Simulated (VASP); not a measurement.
# LiO: molecular dynamics, part 2 of 3

How do the atoms of LiO move at these temperatures? The start is a cell from a database of measured crystal structures.

VASP 6.6.1; PBEsol; plane waves and PAW (O, Li).

So far. Step 2 (Relax the host): The run ended after 6 ionic steps, 0.113 eV below its first step, once forces and stress met EDIFFG = -0.02.

## Step 3: Molecular dynamics

System of this step: LiO. Symmetry: P6_3/mmc, No. 194, hexagonal system. The conventional cell has a = 3.131 Å, b = 3.131 Å, c = 7.582 Å, α = 90.00°, β = 90.00°, γ = 120.00°. O has 1 O at 1.53 Å and 6 Li at 1.96 to 2.13 Å nearest. Li has 6 O at 2.13 Å nearest. Nearest to Li lie 6 O at 1.96 Å. Farther neighbours and most contacts between anions are not listed.

Few k-points, a looser threshold and, at fixed cell, a modest cutoff make many steps affordable, at some cost in the accuracy of forces and more in that of pressure. The electronic smearing is set to the highest ionic temperature of the stage, and to no less than 300 K.

INCAR reads:

```
SYSTEM = LiO
PREC = Normal
ENCUT = 340
EDIFF = 1E-04
NELM = 120
ISMEAR = -1
SIGMA = 0.1034
LREAL = Auto
ALGO = VeryFast
GGA = PS
LWAVE = .FALSE.
LCHARG = .FALSE.
NCORE = 4
IBRION = 0
NSW = 250
POTIM = 1
TEBEG = 1200
TEEND = 1200
ISYM = 0
ISIF = 2
NELMIN = 4
MAXMIX = 40
NBLOCK = 1
RANDOM_SEED = 68431 0 0
NWRITE = 1
MDALGO = 4
NHC_NCHAINS = 3
NHC_PERIOD = 40
```

POSCAR reads:

```
LiO
1.0
    6.2619266290      0.0000000000      0.0000000000
   -3.1309633144      5.4229875374      0.0000000000
    0.0000000000      0.0000000000      7.5824850025
O Li
16 16
Direct
    0.3333333334      0.1666666666      0.1490877942
    0.3333333334      0.6666666666      0.1490877942
    0.8333333334      0.1666666666      0.1490877942
    0.8333333334      0.6666666666      0.1490877942
    0.1666666666      0.3333333334      0.6490877942
    0.1666666666      0.8333333334      0.6490877942
    0.6666666667      0.3333333334      0.6490877942
    0.6666666667      0.8333333334      0.6490877942
    0.3333333334      0.1666666666      0.3509122058
    0.3333333334      0.6666666666      0.3509122058
    0.8333333334      0.1666666666      0.3509122058
    0.8333333334      0.6666666666      0.3509122058
    0.1666666666      0.3333333334      0.8509122058
    0.1666666666      0.8333333334      0.8509122058
    0.6666666667      0.3333333334      0.8509122058
    0.6666666667      0.8333333334      0.8509122058
    0.0000000000      0.0000000000      0.5000000000
    0.0000000000      0.5000000000      0.5000000000
    0.5000000000      0.0000000000      0.5000000000
    0.5000000000      0.5000000000      0.5000000000
    0.0000000000      0.0000000000      0.0000000000
    0.0000000000      0.5000000000      0.0000000000
    0.5000000000      0.0000000000      0.0000000000
    0.5000000000      0.5000000000      0.0000000000
    0.3333333334      0.1666666666      0.7500000000
    0.3333333334      0.6666666666      0.7500000000
    0.8333333334      0.1666666666      0.7500000000
    0.8333333334      0.6666666666      0.7500000000
    0.1666666666      0.3333333334      0.2500000000
    0.1666666666      0.8333333334      0.2500000000
    0.6666666667      0.3333333334      0.2500000000
    0.6666666667      0.8333333334      0.2500000000
```

KPOINTS reads:

```
Automatic mesh
0
Gamma
1 1 1
0 0 0
```

PAW data sets: O and Li (PBE family, release 64).

The run is started by

```
mpirun -np 4 vasp_gam
```

What it wrote:

```text
[banner, memory and clock lines left out]
running    4 mpi-ranks, on    1 nodes
 distrk:  each k-point on    4 cores,    1 groups
 distr:  one band on    4 cores,    1 groups

 POSCAR found type information on POSCAR O Li
 POSCAR found :  2 types and      32 ions
 [... a notice as in an earlier step ...]

 LDA part: xc-table for (Slater+PW92), standard interpolation
 POSCAR, INCAR and KPOINTS ok, starting setup
 FFT: planning ... GRIDC
 FFT: planning ... GRID_SOFT
 FFT: planning ... GRID
 WAVECAR not read
 prediction of wavefunctions initialized - no I/O
 entering main loop
       N       E                     dE             d eps       ncg     rms          rms(c)
RMM:   1     0.178422011748E+04    0.17842E+04   -0.37134E+04    73   0.917E+02
RMM:   2     0.596887707450E+03   -0.11873E+04   -0.12664E+04    73   0.291E+02
RMM:   3     0.163198691703E+03   -0.43369E+03   -0.52327E+03    73   0.192E+02
RMM:   4    -0.296014316155E+02   -0.19280E+03   -0.19659E+03    73   0.136E+02
RMM:   5    -0.113792557898E+03   -0.84191E+02   -0.69106E+02    73   0.747E+01
RMM:   6    -0.151027036485E+03   -0.37234E+02   -0.27167E+02    73   0.448E+01
RMM:   7    -0.162902180826E+03   -0.11875E+02   -0.78011E+01    73   0.232E+01
RMM:   8    -0.166412029217E+03   -0.35098E+01   -0.30349E+01    73   0.127E+01
RMM:   9    -0.167622134603E+03   -0.12101E+01   -0.11250E+01   147   0.664E+00
RMM:  10    -0.167929321770E+03   -0.30719E+00   -0.28611E+00   149   0.288E+00
RMM:  11    -0.167999204562E+03   -0.69883E-01   -0.58168E-01   149   0.137E+00
RMM:  12    -0.168013654217E+03   -0.14450E-01   -0.12179E-01   146   0.545E-01    0.211E+01
RMM:  13    -0.161132940512E+03    0.68807E+01   -0.15212E+01   221   0.117E+01    0.104E+01
RMM:  14    -0.160094398778E+03    0.10385E+01   -0.11561E+00   165   0.370E+00    0.415E+00
RMM:  15    -0.160051245037E+03    0.43154E-01   -0.23668E-01   146   0.223E+00    0.548E-01
RMM:  16    -0.160056114558E+03   -0.48695E-02   -0.24128E-02   146   0.686E-01    0.137E-01
RMM:  17    -0.160056575785E+03   -0.46123E-03   -0.18332E-03   146   0.169E-01    0.579E-02
RMM:  18    -0.160056826565E+03   -0.25078E-03   -0.91932E-04   142   0.104E-01    0.358E-02
RMM:  19    -0.160056818124E+03    0.84409E-05   -0.98792E-05    92   0.354E-02
      1 T=  1199. E= -.15525370E+03 F= -.16005682E+03 E0= -.16005667E+03  EK= 0.48031E+01 SP= -.17E-04 SK= 0.16E-04
 bond charge predicted
       N       E                     dE             d eps       ncg     rms          rms(c)
RMM:   1    -0.159964805185E+03    0.92021E-01   -0.15223E+01   146   0.153E+01    0.864E-01
RMM:   2    -0.160006550961E+03   -0.41746E-01   -0.55814E-01   146   0.348E+00    0.486E-01
RMM:   3    -0.160012958266E+03   -0.64073E-02   -0.74430E-02   146   0.919E-01    0.293E-01
RMM:   4    -0.160012959918E+03   -0.16524E-05   -0.14710E-02   147   0.388E-01    0.787E-02
RMM:   5    -0.160013326544E+03   -0.36663E-03   -0.49960E-03   150   0.177E-01    0.582E-02
RMM:   6    -0.160013303689E+03    0.22855E-04   -0.81336E-04   120   0.751E-02
      2 T=  1188. E= -.15525362E+03 F= -.16001330E+03 E0= -.16001311E+03  EK= 0.47597E+01 SP= -.16E-03 SK= 0.15E-03
[... from here on, the cycles between the ionic steps are left out ...]
      5 T=  1071. E= -.15525182E+03 F= -.15954276E+03 E0= -.15954169E+03  EK= 0.42919E+01 SP= -.24E-02 SK= 0.14E-02
      9 T=   799. E= -.15524774E+03 F= -.15844265E+03 E0= -.15843039E+03  EK= 0.32053E+01 SP= -.18E-01 SK= 0.79E-02
     13 T=   532. E= -.15524411E+03 F= -.15734366E+03 E0= -.15731236E+03  EK= 0.21339E+01 SP= -.69E-01 SK= 0.34E-01
     17 T=   379. E= -.15524245E+03 F= -.15669430E+03 E0= -.15665663E+03  EK= 0.15225E+01 SP= -.18E+00 SK= 0.10E+00
     21 T=   365. E= -.15524115E+03 F= -.15658912E+03 E0= -.15655971E+03  EK= 0.14695E+01 SP= -.35E+00 SK= 0.23E+00
     25 T=   432. E= -.15523788E+03 F= -.15678044E+03 E0= -.15676927E+03  EK= 0.17422E+01 SP= -.59E+00 SK= 0.39E+00
     29 T=   525. E= -.15523359E+03 F= -.15703928E+03 E0= -.15703850E+03  EK= 0.21200E+01 SP= -.88E+00 SK= 0.57E+00
     33 T=   610. E= -.15523225E+03 F= -.15723717E+03 E0= -.15723706E+03  EK= 0.24654E+01 SP= -.12E+01 SK= 0.72E+00
     37 T=   616. E= -.15523294E+03 F= -.15710813E+03 E0= -.15710798E+03  EK= 0.24874E+01 SP= -.14E+01 SK= 0.83E+00
     41 T=   578. E= -.15523392E+03 F= -.15682193E+03 E0= -.15682081E+03  EK= 0.23299E+01 SP= -.17E+01 SK= 0.93E+00
     45 T=   578. E= -.15523662E+03 F= -.15671174E+03 E0= -.15670737E+03  EK= 0.23278E+01 SP= -.19E+01 SK= 0.10E+01
     49 T=   570. E= -.15523665E+03 F= -.15658148E+03 E0= -.15657536E+03  EK= 0.22979E+01 SP= -.20E+01 SK= 0.11E+01
     53 T=   584. E= -.15523560E+03 F= -.15653836E+03 E0= -.15653399E+03  EK= 0.23521E+01 SP= -.21E+01 SK= 0.11E+01
     57 T=   654. E= -.15523439E+03 F= -.15671559E+03 E0= -.15671235E+03  EK= 0.26343E+01 SP= -.23E+01 SK= 0.11E+01
     61 T=   743. E= -.15523318E+03 F= -.15695307E+03 E0= -.15694415E+03  EK= 0.29937E+01 SP= -.24E+01 SK= 0.12E+01
     65 T=   785. E= -.15523200E+03 F= -.15698725E+03 E0= -.15696868E+03  EK= 0.31644E+01 SP= -.26E+01 SK= 0.12E+01
     69 T=   766. E= -.15523008E+03 F= -.15676787E+03 E0= -.15674711E+03  EK= 0.30870E+01 SP= -.28E+01 SK= 0.12E+01
     73 T=   782. E= -.15522774E+03 F= -.15668635E+03 E0= -.15667782E+03  EK= 0.31509E+01 SP= -.29E+01 SK= 0.12E+01
     77 T=   891. E= -.15522717E+03 F= -.15696721E+03 E0= -.15696667E+03  EK= 0.35928E+01 SP= -.31E+01 SK= 0.12E+01
     81 T=   979. E= -.15522588E+03 F= -.15713935E+03 E0= -.15713912E+03  EK= 0.39474E+01 SP= -.33E+01 SK= 0.12E+01
     85 T=  1002. E= -.15522407E+03 F= -.15704235E+03 E0= -.15704144E+03  EK= 0.40379E+01 SP= -.34E+01 SK= 0.12E+01
     89 T=  1026. E= -.15522585E+03 F= -.15695706E+03 E0= -.15695486E+03  EK= 0.41346E+01 SP= -.36E+01 SK= 0.12E+01
     93 T=   987. E= -.15522676E+03 F= -.15662245E+03 E0= -.15662086E+03  EK= 0.39772E+01 SP= -.38E+01 SK= 0.12E+01
     97 T=   934. E= -.15522433E+03 F= -.15624080E+03 E0= -.15624017E+03  EK= 0.37635E+01 SP= -.39E+01 SK= 0.12E+01
    101 T=   997. E= -.15522685E+03 F= -.15632698E+03 E0= -.15632599E+03  EK= 0.40155E+01 SP= -.41E+01 SK= 0.12E+01
    105 T=   994. E= -.15522670E+03 F= -.15614049E+03 E0= -.15613839E+03  EK= 0.40044E+01 SP= -.42E+01 SK= 0.11E+01
    109 T=   910. E= -.15522394E+03 F= -.15563277E+03 E0= -.15563086E+03  EK= 0.36645E+01 SP= -.44E+01 SK= 0.11E+01
    113 T=   939. E= -.15522331E+03 F= -.15558926E+03 E0= -.15558872E+03  EK= 0.37834E+01 SP= -.46E+01 SK= 0.11E+01
    117 T=  1072. E= -.15522348E+03 F= -.15594620E+03 E0= -.15594596E+03  EK= 0.43200E+01 SP= -.47E+01 SK= 0.11E+01
    121 T=  1153. E= -.15522240E+03 F= -.15607533E+03 E0= -.15607412E+03  EK= 0.46437E+01 SP= -.49E+01 SK= 0.11E+01
    125 T=  1184. E= -.15522152E+03 F= -.15601031E+03 E0= -.15599818E+03  EK= 0.47689E+01 SP= -.50E+01 SK= 0.10E+01
    129 T=  1231. E= -.15522412E+03 F= -.15601587E+03 E0= -.15598743E+03  EK= 0.49536E+01 SP= -.52E+01 SK= 0.99E+00
    133 T=  1214. E= -.15522580E+03 F= -.15577757E+03 E0= -.15574795E+03  EK= 0.48839E+01 SP= -.53E+01 SK= 0.94E+00
    137 T=  1129. E= -.15522587E+03 F= -.15528302E+03 E0= -.15526985E+03  EK= 0.45411E+01 SP= -.54E+01 SK= 0.90E+00
    141 T=  1064. E= -.15522776E+03 F= -.15488686E+03 E0= -.15488457E+03  EK= 0.42820E+01 SP= -.55E+01 SK= 0.87E+00
    145 T=   993. E= -.15522955E+03 F= -.15446676E+03 E0= -.15446157E+03  EK= 0.39941E+01 SP= -.56E+01 SK= 0.84E+00
    149 T=   895. E= -.15522545E+03 F= -.15394061E+03 E0= -.15393301E+03  EK= 0.36014E+01 SP= -.57E+01 SK= 0.84E+00
    153 T=   988. E= -.15522437E+03 F= -.15417885E+03 E0= -.15417639E+03  EK= 0.39791E+01 SP= -.59E+01 SK= 0.84E+00
    157 T=  1195. E= -.15522381E+03 F= -.15483882E+03 E0= -.15483858E+03  EK= 0.48103E+01 SP= -.60E+01 SK= 0.81E+00
    161 T=  1328. E= -.15522053E+03 F= -.15518460E+03 E0= -.15518406E+03  EK= 0.53460E+01 SP= -.61E+01 SK= 0.76E+00
    165 T=  1447. E= -.15522422E+03 F= -.15548178E+03 E0= -.15547849E+03  EK= 0.58217E+01 SP= -.63E+01 SK= 0.70E+00
    169 T=  1457. E= -.15522744E+03 F= -.15535857E+03 E0= -.15533094E+03  EK= 0.58542E+01 SP= -.64E+01 SK= 0.63E+00
    173 T=  1358. E= -.15522918E+03 F= -.15483601E+03 E0= -.15476312E+03  EK= 0.54539E+01 SP= -.64E+01 SK= 0.57E+00
    177 T=  1253. E= -.15523054E+03 F= -.15431982E+03 E0= -.15420033E+03  EK= 0.50333E+01 SP= -.65E+01 SK= 0.53E+00
    181 T=  1192. E= -.15523261E+03 F= -.15399176E+03 E0= -.15383126E+03  EK= 0.47873E+01 SP= -.65E+01 SK= 0.49E+00
    185 T=  1117. E= -.15523372E+03 F= -.15361257E+03 E0= -.15342025E+03  EK= 0.44864E+01 SP= -.66E+01 SK= 0.47E+00
    189 T=  1014. E= -.15523114E+03 F= -.15311698E+03 E0= -.15290901E+03  EK= 0.40718E+01 SP= -.66E+01 SK= 0.45E+00
    193 T=  1028. E= -.15522847E+03 F= -.15308746E+03 E0= -.15287658E+03  EK= 0.41305E+01 SP= -.67E+01 SK= 0.43E+00
    197 T=  1209. E= -.15522960E+03 F= -.15370988E+03 E0= -.15350133E+03  EK= 0.48577E+01 SP= -.68E+01 SK= 0.41E+00
    201 T=  1362. E= -.15523037E+03 F= -.15420298E+03 E0= -.15400100E+03  EK= 0.54720E+01 SP= -.69E+01 SK= 0.38E+00
    205 T=  1401. E= -.15523097E+03 F= -.15424145E+03 E0= -.15404682E+03  EK= 0.56260E+01 SP= -.70E+01 SK= 0.34E+00
    209 T=  1399. E= -.15523229E+03 F= -.15413471E+03 E0= -.15393788E+03  EK= 0.56159E+01 SP= -.70E+01 SK= 0.30E+00
    213 T=  1434. E= -.15523394E+03 F= -.15419382E+03 E0= -.15399210E+03  EK= 0.57530E+01 SP= -.71E+01 SK= 0.26E+00
    217 T=  1531. E= -.15523942E+03 F= -.15452827E+03 E0= -.15432799E+03  EK= 0.61419E+01 SP= -.71E+01 SK= 0.23E+00
    221 T=  1559. E= -.15524643E+03 F= -.15461261E+03 E0= -.15441986E+03  EK= 0.62490E+01 SP= -.71E+01 SK= 0.21E+00
    225 T=  1438. E= -.15524578E+03 F= -.15412840E+03 E0= -.15394045E+03  EK= 0.57599E+01 SP= -.71E+01 SK= 0.19E+00
    229 T=  1347. E= -.15524917E+03 F= -.15379202E+03 E0= -.15360561E+03  EK= 0.53921E+01 SP= -.70E+01 SK= 0.18E+00
    233 T=  1255. E= -.15524982E+03 F= -.15346561E+03 E0= -.15327529E+03  EK= 0.50250E+01 SP= -.70E+01 SK= 0.16E+00
    237 T=  1157. E= -.15524704E+03 F= -.15310999E+03 E0= -.15291513E+03  EK= 0.46296E+01 SP= -.69E+01 SK= 0.15E+00
    241 T=  1153. E= -.15524679E+03 F= -.15313575E+03 E0= -.15293152E+03  EK= 0.46163E+01 SP= -.69E+01 SK= 0.14E+00
    245 T=  1230. E= -.15524929E+03 F= -.15348543E+03 E0= -.15327041E+03  EK= 0.49243E+01 SP= -.68E+01 SK= 0.12E+00
    249 T=  1286. E= -.15525060E+03 F= -.15375566E+03 E0= -.15353401E+03  EK= 0.51477E+01 SP= -.68E+01 SK= 0.12E+00
Information: wavefunction orthogonal band   71  0.8923
 bond charge predicted
 prediction of wavefunctions
       N       E                     dE             d eps       ncg     rms          rms(c)
RMM:   1    -0.153787476317E+03   -0.31826E-01   -0.73400E-02   150   0.551E-01    0.499E-02
RMM:   2    -0.153788291224E+03   -0.81491E-03   -0.83614E-03   148   0.249E-01    0.323E-02
RMM:   3    -0.153788420641E+03   -0.12942E-03   -0.14903E-03   132   0.850E-02    0.210E-02
RMM:   4    -0.153788437106E+03   -0.16465E-04   -0.21149E-04    95   0.330E-02
    250 T=  1291. E= -.15525088E+03 F= -.15378844E+03 E0= -.15356698E+03  EK= 0.51672E+01 SP= -.67E+01 SK= 0.11E+00
 bond charge predicted
 prediction of wavefunctions
 wavefunctions rotated
```

The job ended after 82 s (4 MPI ranks of AMD EPYC 9R45, shared host; peak memory 0.38 GiB).

Parts of OUTCAR (step 3):

```text
 Found      1 irreducible k-points:

   k-points           NKPTS =      1   k-points in BZ     NKDIM =      1   number of bands    NBANDS=     73

   dimension x,y,z NGX =    28 NGY =   28 NGZ =   36
   dimension x,y,z NGXF=    56 NGYF=   56 NGZF=   72

   ENCUT  =  340.0 eV  24.99 Ry    5.00 a.u.   9.41  9.41 11.40*2*pi/ulx,y,z

   NELECT =     112.0000    total number of electrons

 E-fermi :   2.3279

 k-point     1 :       0.0000    0.0000    0.0000
  band No.  band energies     occupation
    ...
     53       1.8960      1.96978
     54       2.0625      1.85731
     55       2.1289      1.74533
     56       2.2527      1.34851
     57       2.3042      1.11401
     58       3.4358      0.00004
     59       4.7955      0.00000
     60       5.0862      0.00000
     61       5.9343      0.00000
     62       6.4139      0.00000
    ...

  Total      -21.9979936    -17.7719186    -23.9591007      2.4267144      1.6638003      0.0472719
  in kB     -136.8785871   -110.5825895   -149.0812256     15.0997973     10.3527000      0.2941408
  external PRESSURE =    -132.1808007 kB  Pullay stress =       0.0000000 kB

  energy-cutoff  :      340.00
  volume of cell :      257.49
      direct lattice vectors                 reciprocal lattice vectors
     6.261926629  0.000000000  0.000000000     0.159695260  0.092200101  0.000000000
    -3.130963314  5.422987537  0.000000000     0.000000000  0.184400202  0.000000000
     0.000000000  0.000000000  7.582485003     0.000000000  0.000000000  0.131882885

 POSITION                                       TOTAL-FORCE (eV/Angst)
 -----------------------------------------------------------------------------------
      1.82651      0.81750      1.14971        -0.911894      0.903405     -0.504385
     -0.02223      3.57667      1.23251        -0.033313      0.236478      1.688181
      4.65685      0.84486      1.05674         0.316113     -0.049420      1.843072
      3.36903      3.62575      0.89778        -1.333142      0.049245      1.747398
     -0.09997      2.02266      5.20618         0.223772     -0.926189      1.238148
     -1.51095      5.12509      5.14790        -0.011516     -1.360022      0.247333
      3.56801      1.99014      5.15416        -0.647147     -0.169715     -1.331720
      1.73137      4.40078      4.57764        -0.171171     -0.056111     -0.442366
      1.37526      1.05350      2.54071        -0.019582      0.327885      0.035277
     -0.46665      3.78289      2.93822         0.901353     -1.548714     -1.935744
      4.76798      0.95630      2.61133         0.134778     -1.476109     -1.295864
      3.22710      3.49365      2.43301        -1.097882     -0.204270     -0.621534
     -0.24373      1.65903      6.64945         1.235835      0.989152     -1.635079
     -1.75759      4.42262      6.41918         0.132891      1.020607     -0.724273
      3.32092      1.79168      6.52402         0.581337      0.590363      0.945650
      1.35267      4.47412      6.87335        -0.105509     -1.180364      0.354150
      3.07442      5.05786      3.58544         0.641309      1.062116      0.273982
      4.68767      2.48611      3.52475         0.130042      0.583770      1.062455
      0.59392      4.96930      3.40528        -0.278835      1.990760      0.530739
      1.65364      2.99166      3.49276        -0.605241     -1.201850      0.129571
      5.98564      0.01885      7.35363         0.371838     -0.963236      0.532940
     -1.60729      2.83788      7.54190         0.275447     -0.872009     -0.449401
     -0.35630      4.94492      0.01935         0.668619      0.658236      0.152965
      1.53171      2.53404      7.57945         0.145086      0.753446      0.434308
      1.81683      1.24279      6.02312        -1.800551     -0.827412     -1.608194
      0.17568      3.75225      5.61701        -0.299625      0.673258     -0.408752
      4.66073      0.48685      5.60914        -0.017759      0.402705      0.098371
      2.89545      3.66204      5.60164         0.749630      0.079374      0.956801
     -0.14333      1.87562      1.61330         0.245955     -0.871996      0.658368
     -1.71144      4.62066      1.94851         0.503346      0.270371     -0.258386
      3.15100      1.62550      2.13192        -0.195170      0.006807     -0.852400
      1.66333      4.20937      1.47878         0.259306      1.093764     -0.871368
 -----------------------------------------------------------------------------------
    total drift:                               -0.011681     -0.015672     -0.009757

  FREE ENERGIE OF THE ION-ELECTRON SYSTEM (eV)
  ---------------------------------------------------
  free  energy   TOTEN  =      -153.7884371060 eV

  energy  without entropy=     -153.3455135190  energy(sigma->0) =     -153.56697531

[... 3 further parts left out ...]
```

The trajectory, sampled:

```
time (fs)  T (K)  potential (meV/atom)
      1.0   1199                   0.0
     18.0    363                 107.3
     34.0    622                  87.9
     51.0    571                 110.1
     67.0    780                  98.8
     84.0    998                  93.3
    101.0    997                 116.6
    117.0   1072                 128.5
    134.0   1195                 137.3
    150.0    892                 192.5
    167.0   1470                 142.8
    184.0   1141                 197.8
    200.0   1335                 185.3
    217.0   1531                 172.8
    233.0   1255                 206.0
    250.0   1291                 195.9
```

Mean square displacement at the end: O 0.13 Å², Li 0.18 Å².

Positions (Å) and forces (eV/Å) at 250.0 fs:

```xyz
32
Lattice="6.262 0.000 0.000 -3.131 5.423 0.000 0.000 0.000 7.582" Properties=species:S:1:pos:R:3:forces:R:3 pbc="T T T"
O     1.827    0.818    1.150   -0.912    0.903   -0.504
O    -0.022    3.577    1.233   -0.033    0.236    1.688
O     4.657    0.845    1.057    0.316   -0.049    1.843
O     3.369    3.626    0.898   -1.333    0.049    1.747
O    -0.100    2.023    5.206    0.224   -0.926    1.238
O    -1.511    5.125    5.148   -0.012   -1.360    0.247
O     3.568    1.990    5.154   -0.647   -0.170   -1.332
O     1.731    4.401    4.578   -0.171   -0.056   -0.442
O     1.375    1.053    2.541   -0.020    0.328    0.035
O    -0.467    3.783    2.938    0.901   -1.549   -1.936
O     4.768    0.956    2.611    0.135   -1.476   -1.296
O     3.227    3.494    2.433   -1.098   -0.204   -0.622
O    -0.244    1.659    6.649    1.236    0.989   -1.635
O    -1.758    4.423    6.419    0.133    1.021   -0.724
O     3.321    1.792    6.524    0.581    0.590    0.946
O     1.353    4.474    6.873   -0.106   -1.180    0.354
Li    3.074    5.058    3.585    0.641    1.062    0.274
Li    4.688    2.486    3.525    0.130    0.584    1.062
Li    0.594    4.969    3.405   -0.279    1.991    0.531
Li    1.654    2.992    3.493   -0.605   -1.202    0.130
Li    5.986    0.019    7.354    0.372   -0.963    0.533
Li   -1.607    2.838    7.542    0.275   -0.872   -0.449
Li   -0.356    4.945    0.019    0.669    0.658    0.153
Li    1.532    2.534    7.579    0.145    0.753    0.434
Li    1.817    1.243    6.023   -1.801   -0.827   -1.608
Li    0.176    3.752    5.617   -0.300    0.673   -0.409
Li    4.661    0.487    5.609   -0.018    0.403    0.098
Li    2.895    3.662    5.602    0.750    0.079    0.957
Li   -0.143    1.876    1.613    0.246   -0.872    0.658
Li   -1.711    4.621    1.949    0.503    0.270   -0.258
Li    3.151    1.625    2.132   -0.195    0.007   -0.852
Li    1.663    4.209    1.479    0.259    1.094   -0.871
```

This step gave:

```
electronic cycles                          : 1017
electrons                                  : 112
mean temperature over the second half      : 1246 K
mean potential energy over the second half : -4.822 eV/atom
```

(Part 2 of 3 ends here.)

[Lines on the potential files, build, host, timing and source positions are cut from VASP's logs without a mark.]

[Logs are printed without paths, hosts, clocks, repeated set-up lines and the standing remarks that a program may print on its own settings, such as how far it seeks lower states.]

[Hosts, paths, dates, database ids (printed as entryN), source tags and the programs' standing remarks are cut or masked in the printed files.]

[Runs that stopped without an error message from VASP are left out.]
